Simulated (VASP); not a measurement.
# LiCN (Pnma) in VASP: single point with PBE

Aim: the single point of LiCN with PBE.

Program: VASP 6.6.1. These are calculated values, not measurements. Logs are shortened: lines on timing, memory, paths and dates and some standing lists are left out, and cuts for length are marked.

## 1. The cell of the first run

Symmetry: Pnma, No. 62, orthorhombic system. The conventional cell has a = 8.730 Å, b = 3.730 Å, c = 6.520 Å, α = 90.00°, β = 90.00°, γ = 90.00°. Within 2.7 Å of Li (site symmetry m) lie 3 N at 2.05 to 2.17 Å and 1 C at 2.11 Å. Within 1.6 Å of C (site symmetry m) lie 1 N at 1.18 Å. N (site symmetry m) has 1 C at 1.18 Å within 1.6 Å.

## 2. Single point, PBE

Input file INCAR:

```
SYSTEM = LiCN
  PREC = Accurate
  ENCUT = 520
  EDIFF = 1E-6
  ISMEAR = 0
  SIGMA = 0.01
  LREAL = .FALSE.
  LASPH = .TRUE.
  NELM = 80
  ALGO = Normal
  ISIF = 2
  LWAVE = .FALSE.
  LCHARG = .FALSE.
  GGA = PE
  NBANDS = 36
  LUSENCCL = .FALSE.
```

Input file KPOINTS:

```
regular mesh
0
G
  2 4 2
  0 0 0
```

Input file POSCAR:

```
LiCN
1.0
    8.7300000000      0.0000000000      0.0000000000
    0.0000000000      3.7300000000      0.0000000000
    0.0000000000      0.0000000000      6.5200000000
Li C N
4 4 4
Direct
    0.3763242357      0.2500000000      0.4763601964
    0.6236757643      0.7500000000      0.5236398036
    0.1236757643      0.7500000000      0.9763601964
    0.8763242357      0.2500000000      0.0236398036
    0.1940351660      0.2500000000      0.2629493203
    0.8059648340      0.7500000000      0.7370506797
    0.3059648340      0.7500000000      0.7629493203
    0.6940351660      0.2500000000      0.2370506797
    0.0940970930      0.2500000000      0.1421632162
    0.9059029070      0.7500000000      0.8578367838
    0.4059029070      0.7500000000      0.6421632162
    0.5940970930      0.2500000000      0.3578367838
```

Potentials or basis: VASP PAW PBE potentials, release 64 (Li_sv, C, N).

Run with:

```bash
cat potpaw_PBE.64/Li_sv/POTCAR potpaw_PBE.64/C/POTCAR potpaw_PBE.64/N/POTCAR > POTCAR
mpirun -np 1 vasp_std > vasp.out
```

OUTCAR:

```text
SYSTEM = LiCN
   PREC = Accurate
   ENCUT = 520
   EDIFF = 1E-6
   ISMEAR = 0
   LREAL = .FALSE.
   LASPH = .TRUE.
   NELM = 80
   ISIF = 2
   GGA = PE

 ion  position               nearest neighbor table
   1  0.376  0.250  0.476-  12 2.05   5 2.11  11 2.17  11 2.17
   2  0.624  0.750  0.524-  11 2.05   6 2.11  12 2.17  12 2.17
   3  0.124  0.750  0.976-  10 2.05   7 2.11   9 2.17   9 2.17
   4  0.876  0.250  0.024-   9 2.05   8 2.11  10 2.17  10 2.17
   5  0.194  0.250  0.263-   9 1.18   1 2.11
   6  0.806  0.750  0.737-  10 1.18   2 2.11
   7  0.306  0.750  0.763-  11 1.18   3 2.11
   8  0.694  0.250  0.237-  12 1.18   4 2.11
   9  0.094  0.250  0.142-   5 1.18   4 2.05   3 2.17   3 2.17
  10  0.906  0.750  0.858-   6 1.18   3 2.05   4 2.17   4 2.17
  11  0.406  0.750  0.642-   7 1.18   2 2.05   1 2.17   1 2.17
  12  0.594  0.250  0.358-   8 1.18   1 2.05   2 2.17   2 2.17

  LATTYP: Found a simple orthorhombic cell.
 ALAT       =     3.7300000000
 B/A-ratio  =     1.7479892761
 C/A-ratio  =     2.3404825737

  Lattice vectors:

 A1 = (   0.0000000000,   3.7300000000,   0.0000000000)
 A2 = (   0.0000000000,   0.0000000000,   6.5200000000)
 A3 = (   8.7300000000,   0.0000000000,   0.0000000000)

Analysis of symmetry for initial positions (statically):
=====================================================================
 Subroutine PRICEL returns:
 Original cell was already a primitive cell.

 Routine SETGRP: Setting up the symmetry group for a
 simple orthorhombic supercell.

 Subroutine GETGRP returns: Found  8 space group operations
 (whereof  2 operations were pure point group operations)
 out of a pool of  8 trial point group operations.

The static configuration has the point symmetry S_2 .
 The point group associated with its full space group is D_2h.

Analysis of symmetry for dynamics (positions and initial velocities):
=====================================================================
 Subroutine PRICEL returns:
 Original cell was already a primitive cell.

 Routine SETGRP: Setting up the symmetry group for a
 simple orthorhombic supercell.

 Subroutine GETGRP returns: Found  8 space group operations
 (whereof  2 operations were pure point group operations)
 out of a pool of  8 trial point group operations.

The dynamic configuration has the point symmetry S_2 .
 The point group associated with its full space group is D_2h.

 Subroutine INISYM returns: Found  8 space group operations
 (whereof  2 operations are pure point group operations),
 and found     1 'primitive' translations

----------------------------------------------------------------------------------------

                                     Primitive cell

  volume of cell :     212.3101

  direct lattice vectors                    reciprocal lattice vectors
     8.730000000  0.000000000  0.000000000     0.114547537  0.000000000  0.000000000
     0.000000000  3.730000000  0.000000000     0.000000000  0.268096515  0.000000000
     0.000000000  0.000000000  6.520000000     0.000000000  0.000000000  0.153374233

  length of vectors
     8.730000000  3.730000000  6.520000000     0.114547537  0.268096515  0.153374233

  position of ions in fractional coordinates (direct lattice)
     0.376324236  0.250000000  0.476360196
     0.623675764  0.750000000  0.523639804
     0.123675764  0.750000000  0.976360196
     0.876324236  0.250000000  0.023639804
     0.194035166  0.250000000  0.262949320
     0.805964834  0.750000000  0.737050680
     0.305964834  0.750000000  0.762949320
     0.694035166  0.250000000  0.237050680
     0.094097093  0.250000000  0.142163216
     0.905902907  0.750000000  0.857836784
     0.405902907  0.750000000  0.642163216
     0.594097093  0.250000000  0.357836784

  ion indices of the primitive-cell ions
   primitive index   ion index
                 1           1
                 2           2
                 3           3
                 4           4
                 5           5
                 6           6
                 7           7
                 8           8
                 9           9
                10          10
                11          11
                12          12

----------------------------------------------------------------------------------------

 KPOINTS: regular mesh

Automatic generation of k-mesh.
 Grid dimensions read from file:
 generate k-points for:    2    4    2

 Generating k-lattice:

  Cartesian coordinates                     Fractional coordinates (reciprocal lattice)
     0.057273769  0.000000000  0.000000000     0.500000000  0.000000000  0.000000000
     0.000000000  0.067024129  0.000000000     0.000000000  0.250000000  0.000000000
     0.000000000  0.000000000  0.076687117     0.000000000  0.000000000  0.500000000

  Length of vectors
     0.057273769  0.067024129  0.076687117

  Shift w.r.t. Gamma in fractional coordinates (k-lattice)
     0.000000000  0.000000000  0.000000000

 Subroutine IBZKPT returns following result:
 ===========================================

 Found     12 irreducible k-points:

 Following reciprocal coordinates:
            Coordinates               Weight
  0.000000  0.000000  0.000000      1.000000
  0.500000  0.000000  0.000000      1.000000
  0.000000  0.250000  0.000000      2.000000
  0.500000  0.250000  0.000000      2.000000
  0.000000  0.500000  0.000000      1.000000
  0.500000  0.500000  0.000000      1.000000
  0.000000  0.000000  0.500000      1.000000
  0.500000  0.000000  0.500000      1.000000
  0.000000  0.250000  0.500000      2.000000
  0.500000  0.250000  0.500000      2.000000
  0.000000  0.500000  0.500000      1.000000
  0.500000  0.500000  0.500000      1.000000
   k-points           NKPTS =     12   k-points in BZ     NKDIM =     12   number of bands    NBANDS=     36
   number of dos      NEDOS =    301   number of ions     NIONS =     12
   total plane-waves  NPLWV =  94080
   dimension x,y,z NGX =    70 NGY =   28 NGZ =   48
   dimension x,y,z NGXF=   140 NGYF=   56 NGZF=   96
   ions per type =               4   4   4
   NGX,Y,Z   is equivalent  to a cutoff of  13.33, 12.48, 12.24 a.u.
   NGXF,Y,Z  is equivalent  to a cutoff of  26.66, 24.96, 24.48 a.u.
 SYSTEM =  LiCN
   PREC   = accura    normal or accurate (medium, high low for compatibility)
   ISTART =      0    job   : 0-new  1-cont  2-samecut
   ICHARG =      2    charge: 1-file 2-atom 10-const
   ISPIN  =      1    spin polarized calculation?
   LNONCOLLINEAR =      F non collinear calculations
   LSORBIT =      F    spin-orbit coupling
   LASPH  =      T    aspherical Exc in radial PAW
   ENCUT  =  520.0 eV  38.22 Ry    6.18 a.u.  16.23  6.94 12.12*2*pi/ulx,y,z
   NELM   =     80;   NELMIN=  2; NELMDL= -5     # of ELM steps
   EDIFF  = 0.1E-05   stopping-criterion for ELM
   LREAL  =      F    real-space projection
   EDIFFG = 0.1E-04   stopping-criterion for IOM
   NSW    =      0    number of steps for IOM
   IBRION =     -1    ionic relax: 0-MD 1-quasi-New 2-CG
   NFREE  =      0    steps in history (QN), initial steepest desc. (CG)
   ISIF   =      2    stress and relaxation
   ISYM   =      2    0-nonsym 1-usesym 2-fastsym
   POTIM  = 0.5000    time-step for ionic-motion
   TEBEG  =    0.0;   TEEND  =   0.0 temperature during run
   PSTRESS=    0.0 pullay stress
   NELECT =      48.0000    total number of electrons
   NUPDOWN=      -1.0000    fix difference up-down
   EMIN   =  10.00;   EMAX   =-10.00  energy-range for DOS
   EFERMI =   0.00;   METHOD = LEGACY
   ISMEAR =     0;   SIGMA  =   0.01  broadening in eV -4-tet -1-fermi 0-gaus
   EFERMI_NEDOS =   21; number of points for ismear=-14 and -15
   IALGO  =     38    algorithm
   IMIX   =      4    mixing-type and parameters
     AMIX     =   0.40;   BMIX     =  1.00
     AMIX_MAG =   1.60;   BMIX_MAG =  1.00
  volume/ion in A,a.u.               =      17.69       119.39
  Fermi-wavevector in a.u.,A,eV,Ry     =   0.997313  1.884649 13.532819  0.994634
  Thomas-Fermi vector in A             =   2.129461
   LORBIT       =      0    0 simple, 1 ext, 2 COOP (PROOUT), +10 PAW based schemes
   GGA     = PE    functional components
   LHFCALC =     F    Hartree Fock is set to
   AEXX    =    0.0000 exact exchange contribution
   IVDW    =     0    specifies the selected vdW correction
   LEPSILON=     F    determine dielectric tensor
   LRPA    =     F    only Hartree local field effects (RPA)
 non-spin polarized calculation
 Gauss-broadening in eV      SIGMA  =   0.01
  energy-cutoff  :      520.00
  volume of cell :      212.31
 maximum number of plane-waves:      5750
 NGX is ok and might be reduce to    70
   NGX = 33   NGY = 13   NGZ = 25

 number of electron      47.9999977 magnetization

 Free energy of the ion-electron system (eV)
  ---------------------------------------------------
  ext. energy  EPLUGINS =         0.00000000
  ---------------------------------------------------
  free energy    TOTEN  =       -81.12943170 eV

  energy without entropy =      -81.12943170  energy(sigma->0) =      -81.12943170

 E-fermi :  -3.4137     XC(G=0):  -6.8304

 val. band max:       -3.5867977787   @ k =   0.0000   0.0000   0.0000
 cond. band min:       1.9710212177   @ k =   0.0000   0.0000   0.0000
 fundamental gap:      5.5578189964
 Fermi energy:        -3.4137215242

 k-point     1 :       0.0000    0.0000    0.0000
  band No.  band energies     occupation
      1     -45.6440      2.00000
      2     -45.6439      2.00000
      3     -45.6295      2.00000
      4     -45.6294      2.00000
      5     -18.7294      2.00000
      6     -18.6882      2.00000
[... 28 lines left out ...]
     35       6.0794      0.00000
     36       6.4962      0.00000
[... 398 lines left out ...]
      6     -18.6287      2.00000
[... 28 lines left out ...]
     35       6.5858      0.00000
     36       6.5858      0.00000

------------------------ aborting loop because EDIFF is reached ----------------------------------------

  FORCE on cell =-STRESS in cart. coord.  units (eV):
  Direction    XX          YY          ZZ          XY          YZ          ZX
  --------------------------------------------------------------------------------------
  -------------------------------------------------------------------------------------
  Total        1.2919268      0.1480040      1.1488051      0.0000000      0.0000000      0.0000000
  in kB        9.7493982      1.1168975      8.6693444      0.0000000      0.0000000      0.0000000
  external PRESSURE =       6.5118800 kB  Pullay stress =       0.0000000 kB

 VOLUME and BASIS-vectors are now :
 -----------------------------------------------------------------------------
  energy-cutoff  :      520.00
  volume of cell :      212.31
      direct lattice vectors                 reciprocal lattice vectors
     8.730000000  0.000000000  0.000000000     0.114547537  0.000000000  0.000000000
     0.000000000  3.730000000  0.000000000     0.000000000  0.268096515  0.000000000
     0.000000000  0.000000000  6.520000000     0.000000000  0.000000000  0.153374233

 POSITION                                       TOTAL-FORCE (eV/Angst)
 -----------------------------------------------------------------------------------
      3.28531      0.93250      3.10587         0.003331      0.000000      0.004490
      5.44469      2.79750      3.41413        -0.003331      0.000000     -0.004490
      1.07969      2.79750      6.36587        -0.003331      0.000000      0.004490
      7.65031      0.93250      0.15413         0.003331     -0.000000     -0.004490
      1.69393      0.93250      1.71443         0.293663      0.000000      0.260510
      7.03607      2.79750      4.80557        -0.293663      0.000000     -0.260510
      2.67107      2.79750      4.97443        -0.293663      0.000000      0.260510
      6.05893      0.93250      1.54557         0.293663     -0.000000     -0.260510
      0.82147      0.93250      0.92690        -0.291252      0.000000     -0.256710
      7.90853      2.79750      5.59310         0.291252     -0.000000      0.256710
      3.54353      2.79750      4.18690         0.291252      0.000000     -0.256710
      5.18647      0.93250      2.33310        -0.291252     -0.000000      0.256710
 -----------------------------------------------------------------------------------
    total drift:                                0.000000     -0.000000     -0.000000

  FREE ENERGIE OF THE ION-ELECTRON SYSTEM (eV)
  ---------------------------------------------------
  free  energy   TOTEN  =       -81.1294316995 eV

  energy  without entropy=      -81.1294316995  energy(sigma->0) =      -81.12943170
```

It took 50 s on 1 × NVIDIA H100 80GB with 1 thread of AMD EPYC 7R13 (Zen 3), shared host; peak memory 1.4 GiB.

What came out:

```yaml
Free_energy: -81.1294 eV
Largest_force: 0.393 eV/Å
Band_gap_on_the_k_mesh: 5.56 eV, direct
```

Forces in eV/Å, atoms in the order of the input:
```
Li   0.003  0.000  0.004
Li  -0.003  0.000 -0.004
Li  -0.003  0.000  0.004
Li   0.003  0.000 -0.004
C    0.294  0.000  0.261
C   -0.294  0.000 -0.261
C   -0.294  0.000  0.261
C    0.294  0.000 -0.261
N   -0.291  0.000 -0.257
N    0.291  0.000  0.257
N    0.291  0.000 -0.257
N   -0.291  0.000  0.257
```

Caveat: the k points lie up to 0.48 Å⁻¹ apart; the cutoff is under 1.25 times the usual one of these potentials, so pressure, stress and relaxed cells hold a basis-set (Pulay) error.
